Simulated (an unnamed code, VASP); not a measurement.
## GaN in two plane-wave programs

Aim: how closely do two programs agree when they are given the same cell, functional and k mesh? The cell is taken from a series of runs on this material, whose earlier steps may have relaxed, scaled, displaced or heated it; both programs get it as it stands.

Program: the unnamed code. Level of theory: plane waves, with VASP 6.6.1 beside it; LDA. Results are calculated unless marked as measured.

### 1. Starting point

It takes space group F-43m (No. 216, cubic). The conventional cell has a = 4.530 Å, b = 4.530 Å, c = 4.530 Å, α = 90.00°, β = 90.00°, γ = 90.00°. Nearest to Ga lie 4 N at 1.96 Å. Nearest to N lie 4 Ga at 1.96 Å. Farther neighbours and most contacts between anions are not listed.

Coordinates:

```cif
data_structure
_symmetry_space_group_name_H-M 'P 1'
_symmetry_Int_Tables_number 1
_cell_length_a 3.2029
_cell_length_b 3.2029
_cell_length_c 3.2029
_cell_angle_alpha 60.000
_cell_angle_beta 60.000
_cell_angle_gamma 60.000
_cell_volume 23.23
loop_
_atom_site_label
_atom_site_type_symbol
_atom_site_fract_x
_atom_site_fract_y
_atom_site_fract_z
_atom_site_occupancy
Ga1 Ga 0.00000 0.00000 0.00000 1
N2 N 0.25000 0.25000 0.25000 1
```

### 2. VASP: single point, LDA

With cell and atoms fixed, the geometry can't cause a difference; cores, projectors, grids and the points listed under the comparison can.

Lines of VASP's logs that name or quote its potential files are left out.

Input file INCAR:

```
SYSTEM = GaN
PREC = Accurate
ENCUT = 520
EDIFF = 1E-6
ISMEAR = 0
SIGMA = 0.01
LREAL = .FALSE.
LASPH = .TRUE.
NELM = 60
ALGO = Normal
ISIF = 2
LWAVE = .FALSE.
LCHARG = .TRUE.
LELF = .TRUE.
LVHAR = .TRUE.
NBANDS = 16
```

Input file POSCAR:

```
GaN
1.0
    0.0000000000      2.2647685050      2.2647685050
    2.2647685050      0.0000000000      2.2647685050
    2.2647685050      2.2647685050      0.0000000000
Ga N
1 1
Direct
    0.0000000000      0.0000000000      0.0000000000
    0.2500000000      0.2500000000      0.2500000000
```

Input file KPOINTS:

```
regular mesh
0
G
  8 8 8
  0 0 0
```

The projector-augmented-wave data sets are Ga_d and N (LDA family, release 64).

Command:

```console
mpirun -np 1 vasp_std > vasp.out
```

Numbers of over 12 decimals in the logs are rounded to 6 here.

Output:

```text
[banner, memory and clock lines left out]
POSCAR found type information on POSCAR GaN
 POSCAR found :  2 types and       2 ions
 LDA part: xc-table for (Slater(with rela. corr.)+CA(PZ))
 , standard interpolation
 POSCAR, INCAR and KPOINTS ok, starting setup
 FFT: planning ... GRIDC
 FFT: planning ... GRID_SOFT
 FFT: planning ... GRID
 WAVECAR not read
 entering main loop
N       E                     dE             d eps       ncg     rms          rms(c)
DAV:   1     0.713764282627E+02    0.71376E+02   -0.95833E+03  1080   0.202E+03
DAV:   2    -0.110677855453E+02   -0.82444E+02   -0.77452E+02  1064   0.307E+02
DAV:   3    -0.158528481017E+02   -0.47851E+01   -0.47680E+01  1088   0.628E+01
DAV:   4    -0.159011317819E+02   -0.48284E-01   -0.48280E-01  1168   0.668E+00
DAV:   5    -0.159018374079E+02   -0.70563E-03   -0.70562E-03  1112   0.756E-01    0.742E+00
DAV:   6    -0.139787314224E+02    0.19231E+01   -0.49863E+00  1384   0.397E+01    0.270E+00
DAV:   7    -0.139459403040E+02    0.32791E-01   -0.23934E-01  1016   0.618E+00    0.167E+00
DAV:   8    -0.139216815729E+02    0.24259E-01   -0.78130E-02  1080   0.269E+00    0.758E-01
DAV:   9    -0.139180526846E+02    0.36289E-02   -0.10133E-02  1192   0.195E+00    0.255E-01
DAV:  10    -0.139182534817E+02   -0.20080E-03   -0.12233E-03  1120   0.411E-01    0.133E-01
DAV:  11    -0.139181491631E+02    0.10432E-03   -0.28555E-04  1424   0.308E-01    0.315E-02
DAV:  12    -0.139181509610E+02   -0.17979E-05   -0.17221E-05  1024   0.377E-02    0.443E-03
DAV:  13    -0.139181508236E+02    0.13735E-06   -0.47720E-07   728   0.113E-02
   1 F= -.13918151E+02 E0= -.13918151E+02  d E =-.275443E-15
```

Parts of OUTCAR (step 2):

```text
 ion  position               nearest neighbor table
   1  0.000  0.000  0.000-   2 1.96   2 1.96   2 1.96   2 1.96
   2  0.250  0.250  0.250-   1 1.96   1 1.96   1 1.96   1 1.96

----------------------------------------------------------------------------------------

  volume of cell :      23.2328

  direct lattice vectors                    reciprocal lattice vectors
     0.000000000  2.264768505  2.264768505    -0.220773116  0.220773116  0.220773116
     2.264768505  0.000000000  2.264768505     0.220773116 -0.220773116  0.220773116
     2.264768505  2.264768505  0.000000000     0.220773116  0.220773116 -0.220773116

 Following reciprocal coordinates:
            Coordinates               Weight
  0.000000  0.000000  0.000000      1.000000
  0.125000  0.000000  0.000000      8.000000
  0.250000  0.000000  0.000000      8.000000
  0.375000  0.000000  0.000000      8.000000
  0.500000  0.000000  0.000000      4.000000
  0.125000  0.125000  0.000000      6.000000
  0.250000  0.125000  0.000000     24.000000
  0.375000  0.125000  0.000000     24.000000
  0.500000  0.125000  0.000000     24.000000
 -0.375000  0.125000  0.000000     24.000000
 -0.250000  0.125000  0.000000     24.000000
 -0.125000  0.125000  0.000000     12.000000
  0.250000  0.250000  0.000000      6.000000
  0.375000  0.250000  0.000000     24.000000
  0.500000  0.250000  0.000000     24.000000
 -0.375000  0.250000  0.000000     24.000000
 -0.250000  0.250000  0.000000     12.000000
  0.375000  0.375000  0.000000      6.000000
  0.500000  0.375000  0.000000     24.000000
 -0.375000  0.375000  0.000000     12.000000
  0.500000  0.500000  0.000000      3.000000
  0.375000  0.250000  0.125000     24.000000
  0.500000  0.250000  0.125000     48.000000
 -0.375000  0.250000  0.125000     24.000000
 [... further k-points ...]
   k-points           NKPTS =     29   k-points in BZ     NKDIM =     29   number of bands    NBANDS=     16
   number of dos      NEDOS =    301   number of ions     NIONS =      2
   total plane-waves  NPLWV =  13824
[...]
8       3.8452      2.00000
      9       4.6607      2.00000
     10       8.6740      0.00000
     11      13.5831      0.00000
     12      15.0462      0.00000
     13      15.3796      0.00000
     14      20.2367      0.00000
     15      21.0215      0.00000
     16      23.8021      0.00000

 k-point    13 :       0.2500    0.2500    0.0000
  band No.  band energies     occupation
      1     -10.1584      2.00000
      2      -8.5372      2.00000
      3      -8.5372      2.00000
      4      -8.5085      2.00000
      5      -8.3327      2.00000
      6      -8.1223      2.00000
      7       1.4510      2.00000
      8       3.3896      2.00000
      9       3.3896      2.00000
     10       9.3241      0.00000
     11      11.9876      0.00000
     12      16.2748      0.00000
     13      16.5486      0.00000
     14      16.5486      0.00000
     15      26.0545      0.00000
     16      26.7239      0.00000

 k-point    14 :       0.3750    0.2500    0.0000
  band No.  band energies     occupation
      1      -9.9946      2.00000
      2      -8.5434      2.00000
      3      -8.4936      2.00000
      4      -8.4756      2.00000
      5      -8.3179      2.00000
      6      -7.5646      2.00000
      7       0.1709      2.00000
      8       2.6867      2.00000
      9       3.0062      2.00000
     10       9.5946      0.00000
     11      11.9289      0.00000
     12      15.1207      0.00000
     13      16.9361      0.00000
     14      17.9726      0.00000
     15      26.1912      0.00000
     16      26.2224      0.00000

 k-point    15 :       0.5000    0.2500    0.0000
  band No.  band energies     occupation
      1      -9.9194      2.00000
      2      -8.5623      2.00000
      3      -8.4825      2.00000
      4      -8.4338      2.00000
      5      -8.3178      2.00000
      6      -6.7997      2.00000
      7      -1.0727      2.00000
      8       1.7663      2.00000
      9       2.9741      2.00000
     10      10.0990      0.00000
     11      12.2897      0.00000
     12      14.9589      0.00000
     13      16.7714      0.00000
     14      18.8827      0.00000
     15      25.7072      0.00000
     16      26.1381      0.00000

 [... further k-points ...]

------------------------ aborting loop because EDIFF is reached ----------------------------------------

  FORCE on cell =-STRESS in cart. coord.  units (eV):
  Direction    XX          YY          ZZ          XY          YZ          ZX
  --------------------------------------------------------------------------------------
  augment   125.09355   125.09355   125.09355    -0.00002    -0.00002    -0.00002
  -------------------------------------------------------------------------------------
  Total       -1.1687106     -1.1687106     -1.1687106     -0.0000000     -0.0000000      0.0000000
  in kB      -80.5964857    -80.5964857    -80.5964857     -0.0000000     -0.0000000      0.0000000
  external PRESSURE =     -80.5964857 kB  Pullay stress =       0.0000000 kB

 VOLUME and BASIS-vectors are now :
 -----------------------------------------------------------------------------
  energy-cutoff  :      520.00
  volume of cell :       23.23
      direct lattice vectors                 reciprocal lattice vectors
     0.000000000  2.264768505  2.264768505    -0.220773116  0.220773116  0.220773116
     2.264768505  0.000000000  2.264768505     0.220773116 -0.220773116  0.220773116
     2.264768505  2.264768505  0.000000000     0.220773116  0.220773116 -0.220773116

 POSITION                                       TOTAL-FORCE (eV/Angst)
 -----------------------------------------------------------------------------------
      0.00000      0.00000      0.00000         0.000000      0.000000      0.000000
      1.13238      1.13238      1.13238        -0.000000     -0.000000     -0.000000
 -----------------------------------------------------------------------------------
    total drift:                                0.000002      0.000002      0.000002

  FREE ENERGIE OF THE ION-ELECTRON SYSTEM (eV)
  ---------------------------------------------------
  free  energy   TOTEN  =       -13.9181508236 eV

  energy  without entropy=      -13.9181508236  energy(sigma->0) =      -13.91815082

[... 9 further parts left out ...]
```

The run ends at a pressure of -8.06 GPa.

### 3. The unnamed code: single point, LDA

The unnamed code runs on its PAW soft_1 files.

The same cell, functional (in two slightly different forms), mesh and smearing now go to the unnamed code, which takes its cutoff from its data sets.

Input file input.yaml:

```yaml
crystal:
  lattice:
    - [0.0, 2.264768505, 2.264768505]
    - [2.264768505, 0.0, 2.264768505]
    - [2.264768505, 2.264768505, 0.0]
  atoms:
    - { symbol: Ga, position: [0.0, 0.0, 0.0] }
    - { symbol: "N", position: [0.25, 0.25, 0.25] }
kpoints:
  mp_grid: { grid: [8, 8, 8] }
hamiltonian:
  xc: lda
  pseudopotentials: { kind: paw, paw: { folder: soft_1 }, xc_functional: pbe }
scf:
  occupations: { method: gaussian, width: 0.01 }
  n_extra_bands: 8
output:
  forces: true
  stress: true
  eigenvalues: true
  eigenstates: { kpoints: [[0.0, 0.0, 0.0], [0.0, 0.0, 0.0]] }
  write_potential: true
  volumetric_format: npy
```

Command:

```console
dft run input.yaml --threads 4 --pin off --max-ram 9216MiB --backend cpu --events-out ev --progress --plain --runs-dir out
```

Output:

```text
scf.n_extra_bands = 8 over 9 filled bands (N_el = 18.0): the run solves 17 bands
Engine: dft, aarch64-unknown-linux-gnu
Pseudopotentials: kind: paw
Pseudopotential: Ga, paw, valence charge 13, recommended cutoff 420 eV (normal), soft_1/Ga.paw
Pseudopotential: N, paw, valence charge 5, recommended cutoff 420 eV (normal), soft_1/N.paw
Functional definition: SPW92
  exchange = slater_x
  correlation = pw_c
Crystal: 2 atoms, lattice volume = 23.233 Å³
Basis set: ecut = 420 eV, 459 PW (Γ)
Bands: 17, of which v1, the nominal top of the filled ones, is band 9 counted from 1 (8 counted from 0)
Symmetry: 24 space group operations
Space group: F-43m (ITA 216), of the structure as read, at distance tolerance 2.9e-5 Å
k-points: 29 of 512 (time reversal used)
Non-local potential: Ga, projectors of the file, l = 0: 2, l = 1: 2, l = 2: 3, l = 3: 1
Non-local potential: N, projectors of the file, l = 0: 2, l = 1: 2, l = 2: 1
PAW form: soft (Blöchl's): semilocal exchange-correlation on the pseudo side does not see the compensation charge
PAW frozen core: Ga, regenerated for the run's functional, and the local potential with it (the file was generated under x = pbe(κ = 0.804, μ = 0.219515), c = pbe(β = 0.066725))
PAW frozen core: N, regenerated for the run's functional, and the local potential with it (the file was generated under x = pbe(κ = 0.804, μ = 0.219515), c = pbe(β = 0.066725))
PAW one-centre angular grid: Ga, 590 points (default); XC on 64 Gauss nodes
PAW one-centre angular grid: N, 110 points (default); XC on 64 Gauss nodes
Initial density: superposition of atomic densities (chi_scale 0.1, normalization cell, long waves kept (reshape's long-wave potential 0.00 eV rms))
Initial wavefunctions: pseudopotential atomic-orbital guess
Functional: x = slater, c = lda
SCF iter   1: F=—  HF=-4082.633414 eV  |F-HF|=—  |Δ(HF+E_count)|=         —  Δρ=1.00e-1  dr2=2.01e0  ethr=3.10e-3  ⟨swp⟩=5.1  Hψ=2312  notcnv=0
preconditioner: auto → none  [insulator: Δε(μ)=2.470 eV  Ē_g=24.462 eV  σ=0.010 eV  W_gap=1.00  n_scr=8 (ndim 8)  ℏωp=32.7 eV  f_vac=0.000  D(μ)=0.00/eV (n_scr^D=0)  ε∞_Penn≈2.8]
SCF iter   2: F=—  HF=-4082.145188 eV  |F-HF|=—  |Δ(HF+E_count)|=   4.88e-1  Δρ=3.73e-2  dr2=3.19e-1  ethr=3.10e-3  ⟨swp⟩=2.0  Hψ=866  notcnv=0  defer=91
SCF iter   3: F=—  HF=-4082.064150 eV  |F-HF|=—  |Δ(HF+E_count)|=   8.10e-2  Δρ=9.44e-3  dr2=1.00e-2  ethr=1.77e-3  ⟨swp⟩=2.8  Hψ=744  notcnv=0  defer=91
SCF iter   4: F=—  HF=-4082.054249 eV  |F-HF|=—  |Δ(HF+E_count)|=   9.90e-3  Δρ=2.15e-3  dr2=4.28e-4  ethr=5.56e-5  ⟨swp⟩=2.3  Hψ=898  notcnv=0  defer=89
SCF iter   5: F=—  HF=-4082.054240 eV  |F-HF|=—  |Δ(HF+E_count)|=   8.79e-6  Δρ=2.72e-4  dr2=6.29e-6  ethr=2.38e-6  ⟨swp⟩=2.4  Hψ=624  notcnv=0  defer=89
SCF iter   6: F=—  HF=-4082.054239 eV  |F-HF|=—  |Δ(HF+E_count)|=   5.07e-7  Δρ=2.76e-5  dr2=7.32e-8  ethr=5.56e-10  ⟨swp⟩=10.7  Hψ=3437  notcnv=0
SCF iter   7: F=-4082.054239 eV  HF=-4082.054239 eV  |F-HF|=6.46e-10  |Δ(HF+E_count)|=   5.40e-9  Δρ=2.87e-6  dr2=6.28e-10  ethr=4.07e-10  ⟨swp⟩=5.0  Hψ=2080  notcnv=0
SCF 1 converged in 7 iterations: F = -4082.054239 eV  dr2 = 6.28e-10
  greatest PAW one-centre occupation: 0.996 electrons in one spin orbital (limit 2), on the Ga atom at site 0 (counted from 0), in its partial waves of l = 2
NSCF: frozen V_eff on 2 k-points
SCF converged after 7 iterations
Free energy (F): -4082.054239 eV
Harris-Foulkes:  -4082.054239 eV  (|F-HF|=6.46e-10)
Internal energy: -4082.054239 eV  (E = F + TS)
E sigma→0 (E₀):  -4082.054239 eV
Fermi energy:    9.862681 eV
--- Per-component energies (eV) ---
  E_band       = -16.868496
  E_kinetic    = 239.704756
  E_local      = -1429.219584  (includes V_loc(G=0)·N_el)
  E_nonlocal   = -52.024600
  E_hartree    = 897.335316
  E_xc         = -121.087443
  E_vxc        = -130.464765  (∫ρ·V_xc dr)
  E_paw        = -2039.034901  (= ΣΔE_a)
  E_vpaw       = -439.534586  (= ΣTr[D̂ρ^β])
  E_aug_tail   = 0.000683  (compensation charges beyond the density's cutoff)
  E_ewald      = -1579.536993
  E_core_change = 1.808525  (= ΣΔE_core)
  E_smearing   = -0.000000  (= −TS)
  E_closure    = 0.000000  (closes the sum)
  Σ components = -4082.054239   (vs F -4082.054239, Δ=0.00e0)
--- Forces (eV/Å), atoms counted from 1 ---
  atom   1  Ga    -0.00000000     0.00000000     0.00000000
  atom   2  N     -0.00000000    -0.00000000    -0.00000000
  max |Σ_I F_I| component: 3.15e-16 eV/Å
--- Stress (GPa, compression-positive) ---
       -9.008756       0.000000      -0.000000
       -0.000000      -9.008756       0.000000
       -0.000000       0.000000      -9.008756
  P = ⅓ Tr σ = -9.0088 GPa (-90.088 kbar)
--- Band table (eV; the first three rows and the last of 29) ---
  k-point 0: bands = [... 5 lower, -4.2242, 9.0434, 9.0434, 9.0434, 10.6819, 19.0750, 19.0750, 19.0750, ... 4 higher]
  k-point 1: bands = [... 5 lower, -4.2257, 7.5182, 8.8823, 8.8823, 11.8188, 18.3646, 19.3092, 19.3092, ... 4 higher]
  k-point 2: bands = [... 5 lower, -4.1160, 5.2029, 8.5260, 8.5260, 12.9609, 17.5700, 19.5387, 19.5387, ... 4 higher]
  k-point 28: bands = [... 5 lower, -2.0634, 3.3207, 5.3708, 5.4296, 15.1337, 17.1222, 19.0786, 19.8920, ... 4 higher]
```

The job ended after 0.71 s (4 threads of Arm Neoverse V2, shared host; peak memory 0.28 GiB).

The run ends at a pressure of -9.01 GPa.

### 4. Differences

Known differences besides the potentials themselves: the two LDA forms differ slightly; the cutoff is 420 eV in the unnamed code and 520 eV in VASP; VASP's log shows a relativistic correction to its local exchange, the unnamed code's none. Total energies have different zeros and are not compared.

The two programs side by side:

| quantity | unnamed code | VASP | difference |
| --- | --- | --- | --- |
| pressure (GPa) | -9.01 | -8.06 | -0.95 |
| gap on the k mesh (eV) | 1.638 | 1.650 | -0.012 |

A gap on the mesh is an upper bound, since the band edges may lie between its points.

### 5. Summary of results

```
difference in gap on the k mesh (single point, LDA) : -0.012 eV
difference in pressure (single point, LDA)          : -0.95 GPa
```

**Reading.** The difference in pressure is -0.95 GPa (single point, LDA), within the 1 GPa picked in this series as the mark of a large difference. Such differences can come from data sets, numerical settings and the points named under the comparisons, not from the functional's error against experiment.

[Lines on the potential files, build, host, timing and source positions are cut from VASP's logs without a mark.]

[Logs are printed without paths, hosts, clocks, repeated set-up lines and the standing remarks that a program may print on its own settings, such as how far it seeks lower states.]

[Hosts, paths, dates, database ids (printed as entryN), source tags and the programs' standing remarks are cut or masked in the printed files.]

[VASP runs that did not converge can be left out without a line of their own.]
